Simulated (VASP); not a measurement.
# HfSc (P-6m2) in VASP: single point with PBEsol

Aim: the single point of HfSc with PBEsol.

Everything below comes from runs of VASP 6.6.1. Logs are shortened: lines on timing, memory, paths and dates and some standing lists are left out, and cuts for length are marked.

**1. The cell of the first run**

The structure is hexagonal, space group P-6m2 (No. 187). The conventional cell has a = 3.126 Å, b = 3.126 Å, c = 5.064 Å, α = 90.00°, β = 90.00°, γ = 120.00°. Within 4.1 Å of Hf (site symmetry -6m2) lie 6 Sc at 3.11 Å and 6 Hf at 3.13 Å. Within 4.1 Å of Sc (site symmetry -6m2) lie 6 Hf at 3.11 Å and 6 Sc at 3.13 Å.

**2. Single point, PBEsol (Zr replaced by Hf, lengths x 1.000, strained)**

Contents of INCAR:

```
SYSTEM = HfSc
PREC = Accurate ; ENCUT = 520
EDIFF = 1E-6 ; ISMEAR = 0
SIGMA = 0.1 ; LREAL = .False.
LASPH = .True. ; NELM = 60
ALGO = Fast ; ISIF = 2
LWAVE = .False. ; LCHARG = .False.
GGA = PS ; NBANDS = 18
```

Contents of KPOINTS:

```
regular mesh
0
Gamma
  15 15 8
  0 0 0
```

Contents of POSCAR:

```
HfSc
1.0
    3.1263852480      0.0000000000      0.0000000000
   -1.5631926240      2.7075290468      0.0000000000
    0.0000000000      0.0000000000      5.0639679653
Hf Sc
1 1
Direct
    0.6666666700      0.3333333300      0.0000000000
    0.0000000000      0.0000000000      0.5000000000
```

Potentials or basis: VASP PAW PBE potentials, release 64 (Hf_pv, Sc_sv).

Run with:

```bash
$ cat potpaw_PBE.64/Hf_pv/POTCAR potpaw_PBE.64/Sc_sv/POTCAR > POTCAR
$ mpirun -np 1 vasp_std > vasp.out
```

OUTCAR:

```text
SYSTEM = HfSc
   PREC = Accurate
   ENCUT = 520
   EDIFF = 1E-6
   ISMEAR = 0
   LREAL = .False.
   LASPH = .True.
   NELM = 60
   ISIF = 2
   GGA = PS

 ion  position               nearest neighbor table
   1  0.667  0.333  0.000-   2 3.11   2 3.11   2 3.11   2 3.11   2 3.11   2 3.11
   2  0.000  0.000  0.500-   1 3.11   1 3.11   1 3.11   1 3.11   1 3.11   1 3.11

  LATTYP: Found a hexagonal cell.
 ALAT       =     3.1263852480
 C/A-ratio  =     1.6197517464

  Lattice vectors:

 A1 = (   3.1263852480,   0.0000000000,   0.0000000000)
 A2 = (  -1.5631926240,   2.7075290468,   0.0000000000)
 A3 = (   0.0000000000,   0.0000000000,   5.0639679653)

Analysis of symmetry for initial positions (statically):
=====================================================================
 Subroutine PRICEL returns:
 Original cell was already a primitive cell.

 Routine SETGRP: Setting up the symmetry group for a
 hexagonal supercell.

 Subroutine GETGRP returns: Found 12 space group operations
 (whereof 12 operations were pure point group operations)
 out of a pool of 24 trial point group operations.

The static configuration has the point symmetry D_3h.

Analysis of symmetry for dynamics (positions and initial velocities):
=====================================================================
 Subroutine PRICEL returns:
 Original cell was already a primitive cell.

 Routine SETGRP: Setting up the symmetry group for a
 hexagonal supercell.

 Subroutine GETGRP returns: Found 12 space group operations
 (whereof 12 operations were pure point group operations)
 out of a pool of 24 trial point group operations.

The dynamic configuration has the point symmetry D_3h.

 Subroutine INISYM returns: Found 12 space group operations
 (whereof 12 operations are pure point group operations),
 and found     1 'primitive' translations

----------------------------------------------------------------------------------------

                                     Primitive cell

  volume of cell :      42.8654

  direct lattice vectors                    reciprocal lattice vectors
     3.126385248  0.000000000  0.000000000     0.319858213  0.184670226  0.000000000
    -1.563192624  2.707529047  0.000000000     0.000000000  0.369340451  0.000000000
     0.000000000  0.000000000  5.063967965     0.000000000  0.000000000  0.197473603

  length of vectors
     3.126385248  3.126385248  5.063967965     0.369340451  0.369340451  0.197473603

[... 79 lines left out ...]
   NELM   =     60;   NELMIN=  2; NELMDL= -5     # of ELM steps
   EDIFF  = 0.1E-05   stopping-criterion for ELM
   LREAL  =      F    real-space projection
   EDIFFG = 0.1E-04   stopping-criterion for IOM
   NSW    =      0    number of steps for IOM
   IBRION =     -1    ionic relax: 0-MD 1-quasi-New 2-CG
   NFREE  =      0    steps in history (QN), initial steepest desc. (CG)
   ISIF   =      2    stress and relaxation
   ISYM   =      2    0-nonsym 1-usesym 2-fastsym
   POTIM  = 0.5000    time-step for ionic-motion
   TEBEG  =    0.0;   TEEND  =   0.0 temperature during run
   PSTRESS=    0.0 pullay stress
   NELECT =      21.0000    total number of electrons
   NUPDOWN=      -1.0000    fix difference up-down
   EMIN   =  10.00;   EMAX   =-10.00  energy-range for DOS
   EFERMI =   0.00;   METHOD = LEGACY
   ISMEAR =     0;   SIGMA  =   0.10  broadening in eV -4-tet -1-fermi 0-gaus
   EFERMI_NEDOS =   21; number of points for ismear=-14 and -15
   IALGO  =     68    algorithm
   IMIX   =      4    mixing-type and parameters
     AMIX     =   0.40;   BMIX     =  1.00
     AMIX_MAG =   1.60;   BMIX_MAG =  1.00
  volume/ion in A,a.u.               =      21.43       144.63
  Fermi-wavevector in a.u.,A,eV,Ry     =   1.290563  2.438810 22.661208  1.665552
  Thomas-Fermi vector in A             =   2.422386
   LORBIT       =      0    0 simple, 1 ext, 2 COOP (PROOUT), +10 PAW based schemes
   GGA     = PS    functional components
   LHFCALC =     F    Hartree Fock is set to
   AEXX    =    0.0000 exact exchange contribution
   IVDW    =     0    specifies the selected vdW correction
   LEPSILON=     F    determine dielectric tensor
   LRPA    =     F    only Hartree local field effects (RPA)
 non-spin polarized calculation
 RMM-DIIS sequential band-by-band and
 Gauss-broadening in eV      SIGMA  =   0.10
  energy-cutoff  :      520.00
  volume of cell :       42.87
 maximum number of plane-waves:      1182
 NGX is ok and might be reduce to    24
   NGX = 11   NGY = 11   NGZ = 19

 number of electron      21.0000001 magnetization

 Free energy of the ion-electron system (eV)
  ---------------------------------------------------
  ext. energy  EPLUGINS =         0.00000000
  ---------------------------------------------------
  free energy    TOTEN  =       -17.05494295 eV

  energy without entropy =      -17.03906506  energy(sigma->0) =      -17.04700400

 E-fermi :   4.6100     XC(G=0): -11.0941

 val. band max:        4.6080849924   @ k =   0.3333   0.0667   0.5000
 cond. band min:       4.6124361263   @ k =   0.3333  -0.0000   0.5000
 fundamental gap:      0.0043511339
 Fermi energy:         4.6099969618

 k-point     1 :       0.0000    0.0000    0.0000
  band No.  band energies     occupation
      1     -44.1282      2.00000
      2     -25.7565      2.00000
      3     -25.2526      2.00000
      4     -25.2526      2.00000
      5     -22.8414      2.00000
      6     -22.6287      2.00000
[... 481 lines left out ...]
      5     -23.0479      2.00000
      6     -22.8418      2.00000
[... 10 lines left out ...]
     17       9.7004      0.00000
     18      11.6088      0.00000

 [... further k-points ...]

------------------------ aborting loop because EDIFF is reached ----------------------------------------

  FORCE on cell =-STRESS in cart. coord.  units (eV):
  Direction    XX          YY          ZZ          XY          YZ          ZX
  --------------------------------------------------------------------------------------
  -------------------------------------------------------------------------------------
  Total        1.1614098      1.1614098      0.3354783      0.0000000      0.0000000      0.0000000
  in kB       43.4099722     43.4099722     12.5391605      0.0000000      0.0000000      0.0000000
  external PRESSURE =      33.1197016 kB  Pullay stress =       0.0000000 kB

 VOLUME and BASIS-vectors are now :
 -----------------------------------------------------------------------------
  energy-cutoff  :      520.00
  volume of cell :       42.87
      direct lattice vectors                 reciprocal lattice vectors
     3.126385248  0.000000000  0.000000000     0.319858213  0.184670226  0.000000000
    -1.563192624  2.707529047  0.000000000     0.000000000  0.369340451  0.000000000
     0.000000000  0.000000000  5.063967965     0.000000000  0.000000000  0.197473603

 POSITION                                       TOTAL-FORCE (eV/Angst)
 -----------------------------------------------------------------------------------
      1.56319      0.90251      0.00000         0.000000      0.000000      0.000000
      0.00000      0.00000      2.53198        -0.000000     -0.000000      0.000000
 -----------------------------------------------------------------------------------
    total drift:                               -0.000004      0.000002      0.000000

  FREE ENERGIE OF THE ION-ELECTRON SYSTEM (eV)
  ---------------------------------------------------
  free  energy   TOTEN  =       -17.0549429508 eV

  energy  without entropy=      -17.0390650578  energy(sigma->0) =      -17.04700400
```

OSZICAR:

```text
N       E                     dE             d eps       ncg     rms          rms(c)
DAV:   1     0.181058791575E+03    0.18106E+03   -0.10918E+04  4876   0.116E+03
DAV:   2    -0.105208802792E+02   -0.19158E+03   -0.18858E+03  4894   0.386E+02
DAV:   3    -0.180382426681E+02   -0.75174E+01   -0.73364E+01  7172   0.775E+01
DAV:   4    -0.182181483442E+02   -0.17991E+00   -0.17856E+00  7166   0.118E+01
DAV:   5    -0.182218740357E+02   -0.37257E-02   -0.37240E-02  7398   0.146E+00    0.499E+01
RMM:   6    -0.173788070572E+02    0.84307E+00   -0.14650E+00  5255   0.133E+01    0.220E+01
RMM:   7    -0.176206605927E+02   -0.24185E+00   -0.16602E+00  6683   0.860E+00    0.195E+01
RMM:   8    -0.170748170200E+02    0.54584E+00   -0.59914E-01  6571   0.661E+00    0.242E+00
RMM:   9    -0.170509174587E+02    0.23900E-01   -0.89905E-02  6329   0.369E+00    0.508E-01
RMM:  10    -0.170543472731E+02   -0.34298E-02   -0.35981E-02  8056   0.999E-01    0.479E-01
RMM:  11    -0.170547507519E+02   -0.40348E-03   -0.54758E-03  8229   0.449E-01    0.204E-01
RMM:  12    -0.170549743598E+02   -0.22361E-03   -0.21889E-03  8413   0.240E-01    0.853E-02
RMM:  13    -0.170549168115E+02    0.57548E-04   -0.50430E-04  7700   0.134E-01    0.609E-02
RMM:  14    -0.170549346299E+02   -0.17818E-04   -0.22246E-04  7788   0.677E-02    0.697E-02
RMM:  15    -0.170549401178E+02   -0.54879E-05   -0.52879E-05  6956   0.356E-02    0.365E-02
RMM:  16    -0.170549427300E+02   -0.26121E-05   -0.27731E-05  6568   0.240E-02    0.354E-02
RMM:  17    -0.170549429508E+02   -0.22082E-06   -0.80241E-06  6061   0.150E-02
   1 F= -.17054943E+02 E0= -.17047004E+02  d E =-.158779E-01
```

Wall time 98 s (1 thread of AMD EPYC 7R13 (Zen 3), shared host); peak memory 0.21 GiB.

Results:

```
Free energy            : -17.0549 eV
Pressure               : 3.3 GPa
Band gap on the k mesh : zero (an odd number of electrons rules out a gap without spin polarisation)
```

Caveat: the cell differs from its parent crystal (Zr replaced by Hf, lengths x 1.000, strained); the cell stands under pressure; the PAW data sets were made with another functional, which shifts forces and pressure a little; spin-orbit coupling is left out, which moves the levels of the heavy elements.
